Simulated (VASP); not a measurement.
# LaAg (Pm-3m) in VASP: further runs

LaAg is run at these levels: PBEsol+D3(BJ), r2SCAN+D4, r2SCAN; tasks: single point.

Everything below comes from runs of VASP 6.6.1. Logs are shortened: lines on timing, memory, paths and dates and some standing lists are left out, and cuts for length are marked.

### Step 1. The cell of the first run

The structure is cubic, space group Pm-3m (No. 221). Conventional cell: a = 3.684 Å, b = 3.684 Å, c = 3.684 Å, α = 90.00°, β = 90.00°, γ = 90.00°. Within 4.2 Å of La (site symmetry m-3m) lie 8 Ag at 3.19 Å and 6 La at 3.68 Å. Within 4.2 Å of Ag (site symmetry m-3m) lie 8 La at 3.19 Å and 6 Ag at 3.68 Å.

### Step 2. Single point, PBEsol+D3(BJ)

INCAR

```
  PREC = Accurate
  ENCUT = 520
  EDIFF = 1E-6
  ISMEAR = -1
  SIGMA = 0.1
  LREAL = F
  LASPH = T
  NELM = 100
  ALGO = Normal
  ISIF = 2
  LWAVE = F
  LCHARG = F
  GGA = PS
  IVDW = 12
  NBANDS = 18
```

KPOINTS

```
regular mesh
0
Gamma
  9 9 9
```

POSCAR

```
LaAg
1.0
    3.6841249962      0.0000000000      0.0000000000
    0.0000000000      3.6841249962      0.0000000000
    0.0000000000      0.0000000000      3.6841249962
La Ag
1 1
Direct
    0.5000000000      0.5000000000      0.5000000000
    0.0000000000      0.0000000000      0.0000000000
```

Potentials or basis: VASP PAW PBE potentials, release 64 (La, Ag).

Launch:

```
$ cat potpaw_PBE.64/La/POTCAR potpaw_PBE.64/Ag/POTCAR > POTCAR
$ mpirun -np 1 vasp_std > vasp.out
```

OUTCAR:

```text
PREC = Accurate
   ENCUT = 520
   EDIFF = 1E-6
   ISMEAR = -1
   LREAL = F
   LASPH = T
   NELM = 100
   ISIF = 2
   GGA = PS
   IVDW = 12
 IVDW          = 12

 ion  position               nearest neighbor table
   1  0.500  0.500  0.500-   2 3.19   2 3.19   2 3.19   2 3.19   2 3.19   2 3.19   2 3.19   2 3.19

   2  0.000  0.000  0.000-   1 3.19   1 3.19   1 3.19   1 3.19   1 3.19   1 3.19   1 3.19   1 3.19

  LATTYP: Found a simple cubic cell.
 ALAT       =     3.6841249962

  Lattice vectors:

 A1 = (   3.6841249962,   0.0000000000,   0.0000000000)
 A2 = (   0.0000000000,   3.6841249962,   0.0000000000)
 A3 = (   0.0000000000,   0.0000000000,   3.6841249962)

Analysis of symmetry for initial positions (statically):
=====================================================================
 Subroutine PRICEL returns:
 Original cell was already a primitive cell.

 Routine SETGRP: Setting up the symmetry group for a
 simple cubic supercell.

 Subroutine GETGRP returns: Found 48 space group operations
 (whereof 48 operations were pure point group operations)
 out of a pool of 48 trial point group operations.

The static configuration has the point symmetry O_h .

Analysis of symmetry for dynamics (positions and initial velocities):
=====================================================================
 Subroutine PRICEL returns:
 Original cell was already a primitive cell.

 Routine SETGRP: Setting up the symmetry group for a
 simple cubic supercell.

 Subroutine GETGRP returns: Found 48 space group operations
 (whereof 48 operations were pure point group operations)
 out of a pool of 48 trial point group operations.

The dynamic configuration has the point symmetry O_h .

 Subroutine INISYM returns: Found 48 space group operations
 (whereof 48 operations are pure point group operations),
 and found     1 'primitive' translations

----------------------------------------------------------------------------------------

                                     Primitive cell

  volume of cell :      50.0038

  direct lattice vectors                    reciprocal lattice vectors
     3.684124996  0.000000000  0.000000000     0.271434873  0.000000000  0.000000000
     0.000000000  3.684124996  0.000000000     0.000000000  0.271434873  0.000000000
     0.000000000  0.000000000  3.684124996     0.000000000  0.000000000  0.271434873

  length of vectors
     3.684124996  3.684124996  3.684124996     0.271434873  0.271434873  0.271434873

  position of ions in fractional coordinates (direct lattice)
     0.500000000  0.500000000  0.500000000
     0.000000000  0.000000000  0.000000000

  ion indices of the primitive-cell ions
   primitive index   ion index
                 1           1
                 2           2

----------------------------------------------------------------------------------------

 KPOINTS: regular mesh

Automatic generation of k-mesh.
 Grid dimensions read from file:
 generate k-points for:    9    9    9

 Generating k-lattice:

  Cartesian coordinates                     Fractional coordinates (reciprocal lattice)
     0.030159430  0.000000000  0.000000000     0.111111111  0.000000000  0.000000000
     0.000000000  0.030159430  0.000000000     0.000000000  0.111111111  0.000000000
     0.000000000  0.000000000  0.030159430     0.000000000  0.000000000  0.111111111

  Length of vectors
     0.030159430  0.030159430  0.030159430

  Shift w.r.t. Gamma in fractional coordinates (k-lattice)
     0.000000000  0.000000000  0.000000000

 Subroutine IBZKPT returns following result:
 ===========================================

 Found     35 irreducible k-points:

 Following reciprocal coordinates:
            Coordinates               Weight
  0.000000  0.000000  0.000000      1.000000
  0.111111  0.000000  0.000000      6.000000
  0.222222  0.000000  0.000000      6.000000
  0.333333  0.000000  0.000000      6.000000
  0.444444  0.000000  0.000000      6.000000
  0.111111  0.111111  0.000000     12.000000
[... 16 lines left out ...]
  0.333333  0.333333  0.111111     24.000000
  0.444444  0.333333  0.111111     48.000000
 [... further k-points ...]
   k-points           NKPTS =     35   k-points in BZ     NKDIM =     35   number of bands    NBANDS=     18
   number of dos      NEDOS =    301   number of ions     NIONS =      2
   total plane-waves  NPLWV =  21952
   dimension x,y,z NGX =    28 NGY =   28 NGZ =   28
   dimension x,y,z NGXF=    56 NGYF=   56 NGZF=   56
   ions per type =               1   1
   NGX,Y,Z   is equivalent  to a cutoff of  12.63, 12.63, 12.63 a.u.
   NGXF,Y,Z  is equivalent  to a cutoff of  25.27, 25.27, 25.27 a.u.
 SYSTEM =  unknown system
   PREC   = accura    normal or accurate (medium, high low for compatibility)
   ISTART =      0    job   : 0-new  1-cont  2-samecut
   ICHARG =      2    charge: 1-file 2-atom 10-const
   ISPIN  =      1    spin polarized calculation?
   LNONCOLLINEAR =      F non collinear calculations
   LSORBIT =      F    spin-orbit coupling
   LASPH  =      T    aspherical Exc in radial PAW
   ENCUT  =  520.0 eV  38.22 Ry    6.18 a.u.   6.85  6.85  6.85*2*pi/ulx,y,z
   NELM   =    100;   NELMIN=  2; NELMDL= -5     # of ELM steps
   EDIFF  = 0.1E-05   stopping-criterion for ELM
   LREAL  =      F    real-space projection
   EDIFFG = 0.1E-04   stopping-criterion for IOM
   NSW    =      0    number of steps for IOM
   IBRION =     -1    ionic relax: 0-MD 1-quasi-New 2-CG
   NFREE  =      0    steps in history (QN), initial steepest desc. (CG)
   ISIF   =      2    stress and relaxation
   ISYM   =      2    0-nonsym 1-usesym 2-fastsym
   POTIM  = 0.5000    time-step for ionic-motion
   TEBEG  =    0.0;   TEEND  =   0.0 temperature during run
   PSTRESS=    0.0 pullay stress
   NELECT =      22.0000    total number of electrons
   NUPDOWN=      -1.0000    fix difference up-down
   EMIN   =  10.00;   EMAX   =-10.00  energy-range for DOS
   EFERMI =   0.00;   METHOD = LEGACY
   ISMEAR =    -1;   SIGMA  =   0.10  broadening in eV -4-tet -1-fermi 0-gaus
   EFERMI_NEDOS =   21; number of points for ismear=-14 and -15
   IALGO  =     38    algorithm
   IMIX   =      4    mixing-type and parameters
     AMIX     =   0.40;   BMIX     =  1.00
     AMIX_MAG =   1.60;   BMIX_MAG =  1.00
  volume/ion in A,a.u.               =      25.00       168.72
  Fermi-wavevector in a.u.,A,eV,Ry     =   1.245130  2.352955 21.093775  1.550349
  Thomas-Fermi vector in A             =   2.379366
   LORBIT       =      0    0 simple, 1 ext, 2 COOP (PROOUT), +10 PAW based schemes
   GGA     = PS    functional components
   LHFCALC =     F    Hartree Fock is set to
   AEXX    =    0.0000 exact exchange contribution
   IVDW    =    12    specifies the selected vdW correction
   LEPSILON=     F    determine dielectric tensor
   LRPA    =     F    only Hartree local field effects (RPA)
 non-spin polarized calculation
  energy-cutoff  :      520.00
  volume of cell :       50.00
 maximum number of plane-waves:      1359
 NGX is ok and might be reduce to    28
   NGX = 13   NGY = 13   NGZ = 13

 number of electron      22.0000008 magnetization

 Free energy of the ion-electron system (eV)
  ---------------------------------------------------
  ext. energy  EPLUGINS =         0.00000000
  ---------------------------------------------------
  free energy    TOTEN  =        -9.11014737 eV

  energy without entropy =       -9.04536063  energy(sigma->0) =       -9.07775400

 E-fermi :   8.9421     XC(G=0): -10.9503

 val. band max:        8.9261231891   @ k =   0.4444   0.2222   0.2222
 cond. band min:       8.9741934499   @ k =   0.4444   0.1111   0.0000
 fundamental gap:      0.0480702608
 Fermi energy:         8.9420635354

 k-point     1 :       0.0000    0.0000    0.0000
  band No.  band energies     occupation
      1     -23.9150      2.00000
      2      -7.2167      2.00000
      3      -7.2167      2.00000
      4      -7.2167      2.00000
      5       3.3501      2.00000
      6       3.3501      2.00000
[... 10 lines left out ...]
     17      10.8558      0.00000
     18      10.8558      0.00000

 k-point     2 :       0.1111    0.0000    0.0000
  band No.  band energies     occupation
      1     -23.9049      2.00000
      2      -7.3456      2.00000
      3      -7.2086      2.00000
      4      -7.2086      2.00000
      5       3.3813      2.00000
      6       3.4461      2.00000
[... 10 lines left out ...]
     17      10.8769      0.00000
     18      10.8769      0.00000

 k-point     3 :       0.2222    0.0000    0.0000
  band No.  band energies     occupation
      1     -23.8794      2.00000
      2      -7.6544      2.00000
      3      -7.1882      2.00000
      4      -7.1882      2.00000
      5       3.4630      2.00000
      6       3.6886      2.00000
[... 10 lines left out ...]
     17      10.9324      0.00000
     18      10.9325      0.00000

 k-point     4 :       0.3333    0.0000    0.0000
  band No.  band energies     occupation
      1     -23.8500      2.00000
      2      -7.9794      2.00000
      3      -7.1647      2.00000
      4      -7.1647      2.00000
      5       3.5608      2.00000
      6       3.9611      2.00000
[... 375 lines left out ...]
      4      -7.2147      2.00000
      5       3.7200      2.00000
      6       3.7751      2.00000
[... 10 lines left out ...]
     17      11.1023      0.00000
     18      11.1623      0.00000

 k-point    23 :       0.3333    0.3333    0.1111
  band No.  band energies     occupation
      1     -23.7803      2.00000
      2      -7.8600      2.00000
      3      -7.8167      2.00000
      4      -7.2009      2.00000
      5       3.6753      2.00000
      6       3.7470      2.00000
[... 10 lines left out ...]
     17      11.1019      0.00000
     18      11.2160      0.00000

 k-point    24 :       0.4444    0.3333    0.1111
  band No.  band energies     occupation
      1     -23.7623      2.00000
      2      -8.0213      2.00000
      3      -7.8014      2.00000
      4      -7.1775      2.00000
      5       3.6374      2.00000
      6       3.6711      2.00000
[... 10 lines left out ...]
     17      11.1604      0.00000
     18      11.2552      0.00000

 [... further k-points ...]

------------------------ aborting loop because EDIFF is reached ----------------------------------------

 Edisp (eV)   -1.09765

 E8    (eV) :    -0.8050

  FORCE on cell =-STRESS in cart. coord.  units (eV):
  Direction    XX          YY          ZZ          XY          YZ          ZX
  --------------------------------------------------------------------------------------
  -------------------------------------------------------------------------------------
  Total      -0.03159    -0.03159    -0.03159     0.00000    -0.00000    -0.00000
  in kB      -1.01209    -1.01209    -1.01209     0.00000    -0.00000    -0.00000
  external pressure =       -1.01 kB  Pullay stress =        0.00 kB

 VOLUME and BASIS-vectors are now :
 -----------------------------------------------------------------------------
  energy-cutoff  :      520.00
  volume of cell :       50.00
      direct lattice vectors                 reciprocal lattice vectors
     3.684124996  0.000000000  0.000000000     0.271434873  0.000000000  0.000000000
     0.000000000  3.684124996  0.000000000     0.000000000  0.271434873  0.000000000
     0.000000000  0.000000000  3.684124996     0.000000000  0.000000000  0.271434873

 POSITION                                       TOTAL-FORCE (eV/Angst)
 -----------------------------------------------------------------------------------
      1.84206      1.84206      1.84206         0.000000      0.000000      0.000000
      0.00000      0.00000      0.00000         0.000000      0.000000      0.000000
 -----------------------------------------------------------------------------------
    total drift:                               -0.000000      0.000000      0.000000

  FREE ENERGIE OF THE ION-ELECTRON SYSTEM (eV)
  ---------------------------------------------------
  free  energy   TOTEN  =       -10.2077974099 eV

  energy  without entropy=      -10.1430106679  energy(sigma->0) =      -10.17540404
```

It took 70 s on 1 thread of Intel Xeon 8259CL, shared host; peak memory 0.2 GiB.

Results:

| Quantity | Value |
| --- | --- |
| Free energy | -10.2078 eV |
| Pressure | -0.1 GPa |
| Band gap on the k mesh | zero (bands 11 and 12 overlap by 2.39 eV) |
| Dispersion energy per atom | -0.549 eV |

Levels at points of the mesh, in eV from the Fermi level:
| k point | band 9 | band 10 | band 11 | band 12 | band 13 | band 14 |
| --- | --- | --- | --- | --- | --- | --- |
| (0.00, 0.00, 0.00) | -4.83 | -4.83 | 0.21 | 0.21 | 1.89 | 1.89 |

Caveat: the PAW data sets were made with another functional, which shifts forces and pressure a little; spin-orbit coupling is left out, which moves the levels of the heavy elements.

(Part 1 of 2 ends here.)

The gap in the log of VASP goes by the Fermi energy; the results here count the filled bands.